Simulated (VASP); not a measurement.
# MnGa4 (Im-3m) in VASP: single point with PBEsol

Aim: the single point of MnGa4 with PBEsol.

Program: VASP 6.6.1. These are calculated values, not measurements. Logs are shortened: lines on timing, memory, paths and dates and some standing lists are left out, and cuts for length are marked.

**1. The cell of the first run**

The structure is cubic, space group Im-3m (No. 229). Conventional cell: a = 5.544 Å, b = 5.544 Å, c = 5.544 Å, α = 90.00°, β = 90.00°, γ = 90.00°. Within 3.2 Å of Mn (site symmetry m-3m) lie 8 Ga at 2.40 Å. Ga (site symmetry -3m) has 2 Mn at 2.40 Å and 6 Ga at 2.77 Å within 3.2 Å.

**2. Single point, PBEsol, collinear spin, ferromagnetic start**

INCAR reads:

```
SYSTEM = MnGa4
ALGO = Normal
EDIFF = 1E-7
ENCUT = 520
GGA = PS
ISIF = 2
ISMEAR = -1
ISPIN = 2
LASPH = .True.
LCHARG = .False.
LMAXMIX = 4
LORBIT = 11
LREAL = .False.
LWAVE = .False.
MAGMOM = 4 0 0 0 0
NBANDS = 44
NELM = 150
PREC = Accurate
SIGMA = 0.1
```

KPOINTS reads:

```
k-points
0
Gamma
  6 6 6
  0 0 0
```

POSCAR reads:

```
MnGa4
1.0
   -2.7718643900      2.7718643900      2.7718643900
    2.7718643900     -2.7718643900      2.7718643900
    2.7718643900      2.7718643900     -2.7718643900
Mn Ga
1 4
Direct
    0.0000000000      0.0000000000      0.0000000000
    0.0000000000      0.0000000000      0.5000000018
    0.0000000000      0.5000000018      0.0000000000
    0.5000000018      0.0000000000      0.0000000000
    0.5000000018      0.5000000018      0.5000000018
```

Potentials or basis: VASP PAW PBE potentials, release 64 (Mn_pv, Ga_d).

The run is started by

```
> cat potpaw_PBE.64/Mn_pv/POTCAR potpaw_PBE.64/Ga_d/POTCAR > POTCAR
> mpirun -np 1 vasp_std > vasp.out
```

OUTCAR:

```text
SYSTEM = MnGa4
   EDIFF = 1E-7
   ENCUT = 520
   GGA = PS
   ISIF = 2
   ISMEAR = -1
   ISPIN = 2
   LASPH = .True.
   LORBIT = 11
   LREAL = .False.
   NELM = 150
   PREC = Accurate

 ion  position               nearest neighbor table
   1  0.000  0.000  0.000-   2 2.40   3 2.40   4 2.40   5 2.40   5 2.40   4 2.40   3 2.40   2 2.40

   2  0.000  0.000  0.500-   1 2.40   1 2.40   5 2.77   3 2.77   4 2.77   3 2.77   4 2.77   5 2.77

   3  0.000  0.500  0.000-   1 2.40   1 2.40   5 2.77   2 2.77   4 2.77   2 2.77   4 2.77   5 2.77

   4  0.500  0.000  0.000-   1 2.40   1 2.40   5 2.77   2 2.77   3 2.77   2 2.77   3 2.77   5 2.77

   5  0.500  0.500  0.500-   1 2.40   1 2.40   3 2.77   4 2.77   2 2.77   3 2.77   2 2.77   4 2.77

  LATTYP: Found a body centered cubic cell.
 ALAT       =     5.5437287800

  Lattice vectors:

 A1 = (  -2.7718643900,   2.7718643900,   2.7718643900)
 A2 = (   2.7718643900,  -2.7718643900,   2.7718643900)
 A3 = (   2.7718643900,   2.7718643900,  -2.7718643900)

Analysis of symmetry for initial positions (statically):
=====================================================================
 Subroutine PRICEL returns:
 Original cell was already a primitive cell.

 Routine SETGRP: Setting up the symmetry group for a
 body centered cubic supercell.

 Subroutine GETGRP returns: Found 48 space group operations
 (whereof 48 operations were pure point group operations)
 out of a pool of 48 trial point group operations.

The static configuration has the point symmetry O_h .

Analysis of symmetry for dynamics (positions and initial velocities):
=====================================================================
 Subroutine PRICEL returns:
 Original cell was already a primitive cell.

 Routine SETGRP: Setting up the symmetry group for a
 body centered cubic supercell.

 Subroutine GETGRP returns: Found 48 space group operations
 (whereof 48 operations were pure point group operations)
 out of a pool of 48 trial point group operations.

The dynamic configuration has the point symmetry O_h .

Analysis of structural, dynamic, and magnetic symmetry:
=====================================================================
 Subroutine PRICEL returns:
 Original cell was already a primitive cell.

 Routine SETGRP: Setting up the symmetry group for a
 body centered cubic supercell.

 Subroutine GETGRP returns: Found 48 space group operations
 (whereof 48 operations were pure point group operations)
 out of a pool of 48 trial point group operations.

The overall configuration has the point symmetry O_h .

 Subroutine INISYM returns: Found 48 space group operations
 (whereof 48 operations are pure point group operations),
 and found     1 'primitive' translations

----------------------------------------------------------------------------------------

                                     Primitive cell

  volume of cell :      85.1875

  direct lattice vectors                    reciprocal lattice vectors
    -2.771864390  2.771864390  2.771864390     0.000000000  0.180384005  0.180384005
     2.771864390 -2.771864390  2.771864390     0.180384005  0.000000000  0.180384005
     2.771864390  2.771864390 -2.771864390     0.180384005  0.180384005  0.000000000

  length of vectors
     4.801009955  4.801009955  4.801009955     0.255101506  0.255101506  0.255101506

  position of ions in fractional coordinates (direct lattice)
     0.000000000  0.000000000  0.000000000
     0.000000000  0.000000000  0.500000002
     0.000000000  0.500000002  0.000000000
     0.500000002  0.000000000  0.000000000
     0.500000002  0.500000002  0.500000002

  ion indices of the primitive-cell ions
   primitive index   ion index
                 1           1
                 2           2
                 3           3
                 4           4
                 5           5

----------------------------------------------------------------------------------------

 KPOINTS: k-points

Automatic generation of k-mesh.
 Grid dimensions read from file:
 generate k-points for:    6    6    6

 Generating k-lattice:

  Cartesian coordinates                     Fractional coordinates (reciprocal lattice)
     0.000000000  0.030064001  0.030064001     0.166666667  0.000000000  0.000000000
     0.030064001  0.000000000  0.030064001     0.000000000  0.166666667  0.000000000
     0.030064001  0.030064001  0.000000000     0.000000000  0.000000000  0.166666667

  Length of vectors
     0.042516918  0.042516918  0.042516918

  Shift w.r.t. Gamma in fractional coordinates (k-lattice)
     0.000000000  0.000000000  0.000000000

 Subroutine IBZKPT returns following result:
 ===========================================

 Found     16 irreducible k-points:

 Following reciprocal coordinates:
            Coordinates               Weight
  0.000000  0.000000  0.000000      1.000000
  0.166667  0.000000  0.000000     12.000000
  0.333333  0.000000  0.000000     12.000000
  0.500000  0.000000  0.000000      6.000000
  0.166667  0.166667  0.000000     24.000000
  0.333333  0.166667  0.000000     48.000000
[... 8 lines left out ...]
  0.500000  0.500000  0.333333     12.000000
  0.500000  0.500000  0.500000      1.000000
   k-points           NKPTS =     16   k-points in BZ     NKDIM =     16   number of bands    NBANDS=     44
   number of dos      NEDOS =    301   number of ions     NIONS =      5
   total plane-waves  NPLWV =  46656
   dimension x,y,z NGX =    36 NGY =   36 NGZ =   36
   dimension x,y,z NGXF=    72 NGYF=   72 NGZF=   72
   ions per type =               1   4
   NGX,Y,Z   is equivalent  to a cutoff of  12.47, 12.47, 12.47 a.u.
   NGXF,Y,Z  is equivalent  to a cutoff of  24.93, 24.93, 24.93 a.u.
 SYSTEM =  MnGa4
   PREC   = accura    normal or accurate (medium, high low for compatibility)
   ISTART =      0    job   : 0-new  1-cont  2-samecut
   ICHARG =      2    charge: 1-file 2-atom 10-const
   ISPIN  =      2    spin polarized calculation?
   LNONCOLLINEAR =      F non collinear calculations
   LSORBIT =      F    spin-orbit coupling
   LASPH  =      T    aspherical Exc in radial PAW
   ENCUT  =  520.0 eV  38.22 Ry    6.18 a.u.   8.93  8.93  8.93*2*pi/ulx,y,z
   NELM   =    150;   NELMIN=  2; NELMDL= -5     # of ELM steps
   EDIFF  = 0.1E-06   stopping-criterion for ELM
   LREAL  =      F    real-space projection
   EDIFFG = 0.1E-05   stopping-criterion for IOM
   NSW    =      0    number of steps for IOM
   IBRION =     -1    ionic relax: 0-MD 1-quasi-New 2-CG
   NFREE  =      0    steps in history (QN), initial steepest desc. (CG)
   ISIF   =      2    stress and relaxation
   ISYM   =      2    0-nonsym 1-usesym 2-fastsym
   POTIM  = 0.5000    time-step for ionic-motion
   TEBEG  =    0.0;   TEEND  =   0.0 temperature during run
   PSTRESS=    0.0 pullay stress
   NELECT =      65.0000    total number of electrons
   NUPDOWN=      -1.0000    fix difference up-down
   EMIN   =  10.00;   EMAX   =-10.00  energy-range for DOS
   EFERMI =   0.00;   METHOD = LEGACY
   ISMEAR =    -1;   SIGMA  =   0.10  broadening in eV -4-tet -1-fermi 0-gaus
   EFERMI_NEDOS =   21; number of points for ismear=-14 and -15
   IALGO  =     38    algorithm
   IMIX   =      4    mixing-type and parameters
     AMIX     =   0.40;   BMIX     =  1.00
     AMIX_MAG =   1.60;   BMIX_MAG =  1.00
  volume/ion in A,a.u.               =      17.04       114.97
  Fermi-wavevector in a.u.,A,eV,Ry     =   1.495962  2.826959 30.448520  2.237903
  Thomas-Fermi vector in A             =   2.608040
   LORBIT       =     11    0 simple, 1 ext, 2 COOP (PROOUT), +10 PAW based schemes
   GGA     = PS    functional components
   LHFCALC =     F    Hartree Fock is set to
   AEXX    =    0.0000 exact exchange contribution
   IVDW    =     0    specifies the selected vdW correction
   LEPSILON=     F    determine dielectric tensor
   LRPA    =     F    only Hartree local field effects (RPA)
 spin polarized calculation
  energy-cutoff  :      520.00
  volume of cell :       85.19
 maximum number of plane-waves:      2330
   NGX = 17   NGY = 17   NGZ = 17

 number of electron      64.9999957 magnetization       0.4153989

 Free energy of the ion-electron system (eV)
  ---------------------------------------------------
  ext. energy  EPLUGINS =         0.00000000
  ---------------------------------------------------
  free energy    TOTEN  =       -24.10190335 eV

  energy without entropy =      -24.02744209  energy(sigma->0) =      -24.06467272

 E-fermi :   6.1534     XC(G=0): -11.4509

 val. band max:        6.0872417095   @ k =   0.1667   0.0000   0.0000
 cond. band min:       6.1760601846   @ k =  -0.1667   0.1667   0.1667
 fundamental gap:      0.0888184752
 Fermi energy:         6.1534091962

 spin component 1

 k-point     1 :       0.0000    0.0000    0.0000
  band No.  band energies     occupation
      1     -41.9473      1.00000
      2     -41.9473      1.00000
      3     -41.9473      1.00000
      4      -9.1376      1.00000
      5      -9.1376      1.00000
      6      -9.0452      1.00000
[... 741 lines left out ...]
     43      17.3363      0.00000
     44      17.3363      0.00000
 Fermi energy:         6.1534091962

 spin component 2

 k-point     1 :       0.0000    0.0000    0.0000
  band No.  band energies     occupation
      1     -41.4432      1.00000
      2     -41.4432      1.00000
      3     -41.4432      1.00000
      4      -9.1411      1.00000
      5      -9.1411      1.00000
      6      -9.0479      1.00000
[... 741 lines left out ...]
     43      17.3171      0.00000
     44      17.3171      0.00000

------------------------ aborting loop because EDIFF is reached ----------------------------------------

  FORCE on cell =-STRESS in cart. coord.  units (eV):
  Direction    XX          YY          ZZ          XY          YZ          ZX
  --------------------------------------------------------------------------------------
  -------------------------------------------------------------------------------------
  Total       -0.9437162     -0.9437162     -0.9437162     -0.0000000     -0.0000000      0.0000000
  in kB      -17.7490886    -17.7490886    -17.7490886     -0.0000000     -0.0000000      0.0000000
  external PRESSURE =     -17.7490886 kB  Pullay stress =       0.0000000 kB

 VOLUME and BASIS-vectors are now :
 -----------------------------------------------------------------------------
  energy-cutoff  :      520.00
  volume of cell :       85.19
      direct lattice vectors                 reciprocal lattice vectors
    -2.771864390  2.771864390  2.771864390     0.000000000  0.180384005  0.180384005
     2.771864390 -2.771864390  2.771864390     0.180384005  0.000000000  0.180384005
     2.771864390  2.771864390 -2.771864390     0.180384005  0.180384005  0.000000000

 POSITION                                       TOTAL-FORCE (eV/Angst)
 -----------------------------------------------------------------------------------
      0.00000      0.00000      0.00000        -0.000000     -0.000000     -0.000000
      1.38593      1.38593     -1.38593        -0.000000      0.000000      0.000000
      1.38593     -1.38593      1.38593         0.000000      0.000000     -0.000000
     -1.38593      1.38593      1.38593        -0.000000      0.000000      0.000000
      1.38593      1.38593      1.38593         0.000000     -0.000000      0.000000
 -----------------------------------------------------------------------------------
    total drift:                               -0.000000     -0.000000     -0.000000

  FREE ENERGIE OF THE ION-ELECTRON SYSTEM (eV)
  ---------------------------------------------------
  free  energy   TOTEN  =       -24.1019033530 eV

  energy  without entropy=      -24.0274420850  energy(sigma->0) =      -24.06467272

 total charge

# of ion       s       p       d       tot
------------------------------------------
    1        0.337   6.363   5.327  12.027
    2        0.951   0.760   9.973  11.684
    3        0.951   0.760   9.973  11.684
    4        0.951   0.760   9.973  11.684
    5        0.951   0.760   9.973  11.684
--------------------------------------------------
tot          4.140   9.401  45.221  58.763

 magnetization (x)

# of ion       s       p       d       tot
------------------------------------------
    1        0.001   0.000   0.475   0.477
    2       -0.005  -0.009  -0.001  -0.015
    3       -0.005  -0.009  -0.001  -0.015
    4       -0.005  -0.009  -0.001  -0.015
    5       -0.005  -0.009  -0.001  -0.015
--------------------------------------------------
tot         -0.020  -0.034   0.472   0.417
```

Wall time 1.7 min (1 thread of Intel Xeon Platinum 8488C (Sapphire Rapids), shared host); peak memory 0.28 GiB.

What came out:

```yaml
Free_energy: -24.1019 eV
Pressure: -1.8 GPa
Net_moment: 0.42 μB per cell
Site_moments: Mn +0.48; Ga -0.01 μB
Valence_electrons_inside_the_program's_atomic_spheres: Mn 12.03; Ga 11.68
```

Levels at points of the mesh, in eV from the Fermi level:
Spin up:
```
           k point  band 30  band 31  band 32  band 33  band 34  band 35  band 36  band 37
(0.00, 0.00, 0.00)    -1.90    -1.39    -1.39    -1.15    -1.15    -1.15     1.38     1.38
(0.50, 0.00, 0.00)    -2.10    -1.89    -1.79     0.34     0.42     1.07     2.50     2.68
(0.50, 0.50, 0.50)    -2.45    -2.45    -2.45    -0.17    -0.17     2.37     3.59     3.59
```
Spin down:
```tsv
k point	band 28	band 29	band 30	band 31	band 32	band 33	band 34	band 35	band 36	band 37
(0.00, 0.00, 0.00)	-1.91	-1.91	-1.91	-1.15	-1.15	-1.15	-0.89	-0.89	1.62	1.62
(0.50, 0.00, 0.00)	-3.37	-2.41	-1.87	-1.57	-1.38	0.69	0.71	1.07	2.49	2.84
(0.50, 0.50, 0.50)	-4.91	-4.91	-2.25	-2.25	-2.25	0.37	0.37	2.34	3.68	3.68
```

Caveat: the PAW data sets were made with another functional, which shifts forces and pressure a little.
